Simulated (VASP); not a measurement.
# Li3Cu (I4/mmm) in VASP: notebook, part 2 of 3

VASP 6.6.1. The steps go on from the part before.

### 3 Single point, LDA

This run uses another cell than the first one, of 13.72 Å³/atom.

Input file INCAR:

```
SYSTEM = Li3Cu
PREC = Accurate ; ENCUT = 750
EDIFF = 1E-6 ; ISMEAR = -1
SIGMA = 0.1 ; LREAL = .False.
LASPH = .True. ; NELM = 120
ALGO = Normal ; ISIF = 2
LWAVE = .False. ; LCHARG = .True.
LELF = .True. ; LVHAR = .True.
NBANDS = 18 ; GGA_COMPAT = .False.
```

Input file KPOINTS:

```
regular mesh
0
Gamma
  7 7 7
  0 0 0
```

Input file POSCAR:

```
Li3Cu
1.0
   -2.0072477261      2.0072477261      3.4061576058
    2.0072477261     -2.0072477261      3.4061576058
    2.0072477261      2.0072477261     -3.4061576058
Li Cu
3 1
Direct
    0.7500000000      0.2500000000      0.5000000000
    0.2500000000      0.7500000000      0.5000000000
    0.5000000000      0.5000000000      0.0000000000
    0.0000000000      0.0000000000      0.0000000000
```

Potentials or basis: VASP PAW LDA potentials, release 64 (Li_sv, Cu).

Launch:

```console
$ cat potpaw_LDA.64/Li_sv/POTCAR potpaw_LDA.64/Cu/POTCAR > POTCAR
$ mpirun -np 1 vasp_std > vasp.out
```

OUTCAR:

```text
SYSTEM = Li3Cu
   PREC = Accurate
   ENCUT = 750
   EDIFF = 1E-6
   ISMEAR = -1
   LREAL = .False.
   LASPH = .True.
   NELM = 120
   ISIF = 2

 ion  position               nearest neighbor table
   1  0.750  0.250  0.500-   4 2.63   4 2.63   4 2.63   4 2.63
   2  0.250  0.750  0.500-   4 2.63   4 2.63   4 2.63   4 2.63
   3  0.500  0.500  0.000-
   4  0.000  0.000  0.000-   1 2.63   2 2.63   1 2.63   2 2.63   1 2.63   2 2.63   1 2.63   2 2.63

  LATTYP: Found a body centered tetragonal cell.
 ALAT       =     4.0144954522
 C/A-ratio  =     1.6969293633

  Lattice vectors:

 A1 = (  -2.0072477261,   2.0072477261,   3.4061576058)
 A2 = (   2.0072477261,  -2.0072477261,   3.4061576058)
 A3 = (   2.0072477261,   2.0072477261,  -3.4061576058)

Analysis of symmetry for initial positions (statically):
=====================================================================
 Subroutine PRICEL returns:
 Original cell was already a primitive cell.

 Routine SETGRP: Setting up the symmetry group for a
[... 169 lines left out ...]
  energy without entropy =      -10.69491919  energy(sigma->0) =      -10.71596877

 E-fermi :   2.7676     XC(G=0):  -9.2250

 val. band max:        2.7579283707   @ k =  -0.2857   0.4286   0.1429
 cond. band min:       2.7756886037   @ k =   0.4286   0.4286  -0.0000
 fundamental gap:      0.0177602330
 Fermi energy:         2.7676174058

 k-point     1 :       0.0000    0.0000    0.0000
  band No.  band energies     occupation
      1     -42.3451      2.00000
      2     -42.0053      2.00000
      3     -41.9769      2.00000
      4      -2.5130      2.00000
      5      -0.1107      2.00000
      6      -0.0479      2.00000
[... 481 lines left out ...]
      5      -0.0608      2.00000
      6      -0.0018      2.00000
[... 10 lines left out ...]
     17      13.4574      0.00000
     18      14.8017      0.00000

 [... further k-points ...]

------------------------ aborting loop because EDIFF is reached ----------------------------------------

  FORCE on cell =-STRESS in cart. coord.  units (eV):
  Direction    XX          YY          ZZ          XY          YZ          ZX
  --------------------------------------------------------------------------------------
  -------------------------------------------------------------------------------------
  Total       -0.0453002     -0.0453002     -0.0445549      0.0000000      0.0000000      0.0000000
  in kB       -1.3221588     -1.3221588     -1.3004065      0.0000000      0.0000000      0.0000000
  external PRESSURE =      -1.3149080 kB  Pullay stress =       0.0000000 kB

 VOLUME and BASIS-vectors are now :
 -----------------------------------------------------------------------------
  energy-cutoff  :      750.00
  volume of cell :       54.89
      direct lattice vectors                 reciprocal lattice vectors
    -2.007247726  2.007247726  3.406157606     0.000000000  0.249097305  0.146792973
     2.007247726 -2.007247726  3.406157606     0.249097305  0.000000000  0.146792973
     2.007247726  2.007247726 -3.406157606     0.249097305  0.249097305  0.000000000

 POSITION                                       TOTAL-FORCE (eV/Angst)
 -----------------------------------------------------------------------------------
      0.00000      2.00725      1.70308         0.000000     -0.000000     -0.000000
      2.00725      0.00000      1.70308        -0.000000      0.000000      0.000000
      0.00000      0.00000      3.40616        -0.000000      0.000000     -0.000000
      0.00000      0.00000      0.00000        -0.000000      0.000000     -0.000000
 -----------------------------------------------------------------------------------
    total drift:                               -0.000000     -0.000000      0.000000

  FREE ENERGIE OF THE ION-ELECTRON SYSTEM (eV)
  ---------------------------------------------------
  free  energy   TOTEN  =       -10.7370183547 eV

  energy  without entropy=      -10.6949191908  energy(sigma->0) =      -10.71596877
```

It took 79 s on 1 thread of Intel Xeon Platinum 8259CL at 2.50GHz (Skylake/Cascade Lake), shared host; peak memory 0.23 GiB.

What came out:

```
Free energy            : -10.7370 eV
Pressure               : -0.1 GPa
Band gap on the k mesh : zero (bands 10 and 11 overlap by 4.58 eV)
```

Levels at points of the mesh, in eV from the Fermi level:
```
           k point  band 6  band 7  band 8  band 9  band 10  band 11  band 12  band 13  band 14  band 15
(0.00, 0.00, 0.00)   -2.82   -2.82   -2.70   -2.60     3.99     4.17     4.17     4.86     4.92     4.92
```

### 4 Single point, PBEsol

This run uses another cell than the first one, of 14.69 Å³/atom.

Input file INCAR:

```
SYSTEM = Li3Cu
PREC = Accurate ; ENCUT = 750
EDIFF = 1E-6 ; ISMEAR = -1
SIGMA = 0.1 ; LREAL = .FALSE.
LASPH = .TRUE. ; NELM = 120
ALGO = Normal ; ISIF = 2
LWAVE = .FALSE. ; LCHARG = .FALSE.
GGA = PS ; NBANDS = 18
GGA_COMPAT = .FALSE.
```

Input file KPOINTS:

```
regular mesh
0
G
  7 7 7
  0 0 0
```

Input file POSCAR:

```
Li3Cu
1.0
   -2.0560600554      2.0560600554      3.4748423444
    2.0560600554     -2.0560600554      3.4748423444
    2.0560600554      2.0560600554     -3.4748423444
Li Cu
3 1
Direct
    0.7500000000      0.2500000000      0.5000000000
    0.2500000000      0.7500000000      0.5000000000
    0.5000000000      0.5000000000      0.0000000000
    0.0000000000      0.0000000000      0.0000000000
```

Potentials or basis: VASP PAW PBE potentials, release 64 (Li_sv, Cu).

Launch:

```console
$ cat potpaw_PBE.64/Li_sv/POTCAR potpaw_PBE.64/Cu/POTCAR > POTCAR
$ mpirun -np 1 vasp_std > vasp.out
```

OUTCAR:

```text
SYSTEM = Li3Cu
   PREC = Accurate
   ENCUT = 750
   EDIFF = 1E-6
   ISMEAR = -1
   LREAL = .FALSE.
   LASPH = .TRUE.
   NELM = 120
   ISIF = 2
   GGA = PS

 ion  position               nearest neighbor table
   1  0.750  0.250  0.500-   4 2.69   4 2.69   4 2.69   4 2.69
   2  0.250  0.750  0.500-   4 2.69   4 2.69   4 2.69   4 2.69
   3  0.500  0.500  0.000-
   4  0.000  0.000  0.000-   1 2.69   2 2.69   1 2.69   2 2.69   1 2.69   2 2.69   1 2.69   2 2.69

  LATTYP: Found a body centered tetragonal cell.
 ALAT       =     4.1121201108
 C/A-ratio  =     1.6900490505

  Lattice vectors:

 A1 = (  -2.0560600554,   2.0560600554,   3.4748423444)
 A2 = (   2.0560600554,  -2.0560600554,   3.4748423444)
 A3 = (   2.0560600554,   2.0560600554,  -3.4748423444)

Analysis of symmetry for initial positions (statically):
=====================================================================
 Subroutine PRICEL returns:
 Original cell was already a primitive cell.

 Routine SETGRP: Setting up the symmetry group for a
 body centered tetragonal supercell.

 Subroutine GETGRP returns: Found 16 space group operations
 (whereof 16 operations were pure point group operations)
 out of a pool of 16 trial point group operations.

The static configuration has the point symmetry D_4h.

Analysis of symmetry for dynamics (positions and initial velocities):
=====================================================================
 Subroutine PRICEL returns:
 Original cell was already a primitive cell.

 Routine SETGRP: Setting up the symmetry group for a
 body centered tetragonal supercell.

 Subroutine GETGRP returns: Found 16 space group operations
 (whereof 16 operations were pure point group operations)
 out of a pool of 16 trial point group operations.

The dynamic configuration has the point symmetry D_4h.

 Subroutine INISYM returns: Found 16 space group operations
 (whereof 16 operations are pure point group operations),
 and found     1 'primitive' translations

----------------------------------------------------------------------------------------

                                     Primitive cell

  volume of cell :      58.7580

  direct lattice vectors                    reciprocal lattice vectors
    -2.056060055  2.056060055  3.474842344     0.000000000  0.243183558  0.143891420
     2.056060055 -2.056060055  3.474842344     0.243183558  0.000000000  0.143891420
     2.056060055  2.056060055 -3.474842344     0.243183558  0.243183558  0.000000000

  length of vectors
     4.530926530  4.530926530  4.530926530     0.282565008  0.282565008  0.343913486

  position of ions in fractional coordinates (direct lattice)
     0.750000000  0.250000000  0.500000000
     0.250000000  0.750000000  0.500000000
     0.500000000  0.500000000  0.000000000
     0.000000000  0.000000000  0.000000000

  ion indices of the primitive-cell ions
   primitive index   ion index
                 1           1
                 2           2
                 3           3
                 4           4

----------------------------------------------------------------------------------------

 KPOINTS: regular mesh

Automatic generation of k-mesh.
 Grid dimensions read from file:
 generate k-points for:    7    7    7

 Generating k-lattice:

  Cartesian coordinates                     Fractional coordinates (reciprocal lattice)
     0.000000000  0.034740508  0.020555917     0.142857143  0.000000000 -0.000000000
     0.034740508  0.000000000  0.020555917     0.000000000  0.142857143 -0.000000000
     0.034740508  0.034740508  0.000000000     0.000000000  0.000000000  0.142857143

  Length of vectors
     0.040366430  0.040366430  0.049130498

  Shift w.r.t. Gamma in fractional coordinates (k-lattice)
     0.000000000  0.000000000  0.000000000

 Subroutine IBZKPT returns following result:
 ===========================================

 Found     40 irreducible k-points:

 Following reciprocal coordinates:
            Coordinates               Weight
  0.000000  0.000000  0.000000      1.000000
  0.142857 -0.000000  0.000000      8.000000
  0.285714  0.000000 -0.000000      8.000000
  0.428571 -0.000000  0.000000      8.000000
  0.142857  0.142857  0.000000      8.000000
  0.285714  0.142857  0.000000     16.000000
[... 16 lines left out ...]
 -0.142857  0.285714  0.142857      8.000000
 -0.428571  0.428571  0.142857      8.000000
 [... further k-points ...]
   k-points           NKPTS =     40   k-points in BZ     NKDIM =     40   number of bands    NBANDS=     18
   number of dos      NEDOS =    301   number of ions     NIONS =      4
   total plane-waves  NPLWV =  64000
   dimension x,y,z NGX =    40 NGY =   40 NGZ =   40
   dimension x,y,z NGXF=    80 NGYF=   80 NGZF=   80
   ions per type =               3   1
   NGX,Y,Z   is equivalent  to a cutoff of  14.68, 14.68, 14.68 a.u.
   NGXF,Y,Z  is equivalent  to a cutoff of  29.35, 29.35, 29.35 a.u.
 SYSTEM =  Li3Cu
   PREC   = accura    normal or accurate (medium, high low for compatibility)
   ISTART =      0    job   : 0-new  1-cont  2-samecut
   ICHARG =      2    charge: 1-file 2-atom 10-const
   ISPIN  =      1    spin polarized calculation?
   LNONCOLLINEAR =      F non collinear calculations
   LSORBIT =      F    spin-orbit coupling
   LASPH  =      T    aspherical Exc in radial PAW
   ENCUT  =  750.0 eV  55.12 Ry    7.42 a.u.  10.12 10.12 10.12*2*pi/ulx,y,z
   NELM   =    120;   NELMIN=  2; NELMDL= -5     # of ELM steps
   EDIFF  = 0.1E-05   stopping-criterion for ELM
   LREAL  =      F    real-space projection
[... 7 lines left out ...]
   TEBEG  =    0.0;   TEEND  =   0.0 temperature during run
   PSTRESS=    0.0 pullay stress
   NELECT =      20.0000    total number of electrons
   NUPDOWN=      -1.0000    fix difference up-down
   EMIN   =  10.00;   EMAX   =-10.00  energy-range for DOS
   EFERMI =   0.00;   METHOD = LEGACY
   ISMEAR =    -1;   SIGMA  =   0.10  broadening in eV -4-tet -1-fermi 0-gaus
   EFERMI_NEDOS =   21; number of points for ismear=-14 and -15
   IALGO  =     38    algorithm
   IMIX   =      4    mixing-type and parameters
     AMIX     =   0.40;   BMIX     =  1.00
     AMIX_MAG =   1.60;   BMIX_MAG =  1.00
  volume/ion in A,a.u.               =      14.69        99.13
  Fermi-wavevector in a.u.,A,eV,Ry     =   1.143043  2.160038 17.776658  1.306547
  Thomas-Fermi vector in A             =   2.279739
   LORBIT       =      0    0 simple, 1 ext, 2 COOP (PROOUT), +10 PAW based schemes
   GGA     = PS    functional components
   LHFCALC =     F    Hartree Fock is set to
   AEXX    =    0.0000 exact exchange contribution
   IVDW    =     0    specifies the selected vdW correction
   LEPSILON=     F    determine dielectric tensor
   LRPA    =     F    only Hartree local field effects (RPA)
 non-spin polarized calculation
  energy-cutoff  :      750.00
  volume of cell :       58.76
 maximum number of plane-waves:      2762
   NGX = 21   NGY = 21   NGZ = 21

 number of electron      20.0000006 magnetization

 Free energy of the ion-electron system (eV)
  ---------------------------------------------------
  ext. energy  EPLUGINS =         0.00000000
  ---------------------------------------------------
  free energy    TOTEN  =       -10.04344013 eV

  energy without entropy =       -9.99996997  energy(sigma->0) =      -10.02170505

 E-fermi :   2.4455     XC(G=0):  -8.8111

 val. band max:        2.4326962766   @ k =  -0.4286   0.4286   0.0000
 cond. band min:       2.4656490026   @ k =  -0.4286   0.4286   0.0000
 fundamental gap:      0.0329527261
 Fermi energy:         2.4455478738

 k-point     1 :       0.0000    0.0000    0.0000
  band No.  band energies     occupation
      1     -43.0545      2.00000
      2     -42.7210      2.00000
      3     -42.6993      2.00000
      4      -2.7292      2.00000
      5      -0.2457      2.00000
      6      -0.1901      2.00000
[... 10 lines left out ...]
     17      10.0342      0.00000
     18      11.2341      0.00000
[... 463 lines left out ...]
 k-point    24 :      -0.4286    0.4286    0.1429
  band No.  band energies     occupation
      1     -43.0503      2.00000
      2     -42.7127      2.00000
      3     -42.7108      2.00000
      4      -0.6079      2.00000
      5      -0.2150      2.00000
      6      -0.1619      2.00000
[... 10 lines left out ...]
     17      12.7889      0.00000
     18      13.9521      0.00000

 [... further k-points ...]

------------------------ aborting loop because EDIFF is reached ----------------------------------------

  FORCE on cell =-STRESS in cart. coord.  units (eV):
  Direction    XX          YY          ZZ          XY          YZ          ZX
  --------------------------------------------------------------------------------------
  -------------------------------------------------------------------------------------
  Total       -0.0850979     -0.0850979     -0.0852979      0.0000000     -0.0000000      0.0000000
  in kB       -2.3204003     -2.3204003     -2.3258517      0.0000000     -0.0000000      0.0000000
  external PRESSURE =      -2.3222175 kB  Pullay stress =       0.0000000 kB

 VOLUME and BASIS-vectors are now :
 -----------------------------------------------------------------------------
  energy-cutoff  :      750.00
  volume of cell :       58.76
      direct lattice vectors                 reciprocal lattice vectors
    -2.056060055  2.056060055  3.474842344     0.000000000  0.243183558  0.143891420
     2.056060055 -2.056060055  3.474842344     0.243183558  0.000000000  0.143891420
     2.056060055  2.056060055 -3.474842344     0.243183558  0.243183558  0.000000000

 POSITION                                       TOTAL-FORCE (eV/Angst)
 -----------------------------------------------------------------------------------
     -0.00000      2.05606      1.73742        -0.000000     -0.000000     -0.000000
      2.05606     -0.00000      1.73742        -0.000000      0.000000      0.000000
      0.00000      0.00000      3.47484         0.000000      0.000000      0.000000
      0.00000      0.00000      0.00000         0.000000      0.000000      0.000000
 -----------------------------------------------------------------------------------
    total drift:                               -0.000000     -0.000000      0.000000

  FREE ENERGIE OF THE ION-ELECTRON SYSTEM (eV)
  ---------------------------------------------------
  free  energy   TOTEN  =       -10.0434401311 eV

  energy  without entropy=       -9.9999699706  energy(sigma->0) =      -10.02170505
```

It took 85 s on 1 thread of Intel Xeon Platinum 8259CL at 2.50GHz (Skylake/Cascade Lake), shared host; peak memory 0.27 GiB.

Results:

| Quantity | Value |
| --- | --- |
| Free energy | -10.0434 eV |
| Pressure | -0.2 GPa |
| Band gap on the k mesh | zero (bands 10 and 11 overlap by 4.57 eV) |

Levels at points of the mesh, in eV from the Fermi level:
| k point | band 7 | band 8 | band 9 | band 10 | band 11 | band 12 | band 13 | band 14 |
| --- | --- | --- | --- | --- | --- | --- | --- | --- |
| (0.00, 0.00, 0.00) | -2.64 | -2.53 | -2.44 | 3.96 | 4.04 | 4.04 | 4.66 | 4.75 |

Caveat: the PAW data sets were made with another functional, which shifts forces and pressure a little.

(Continued in part 3 of 3.)
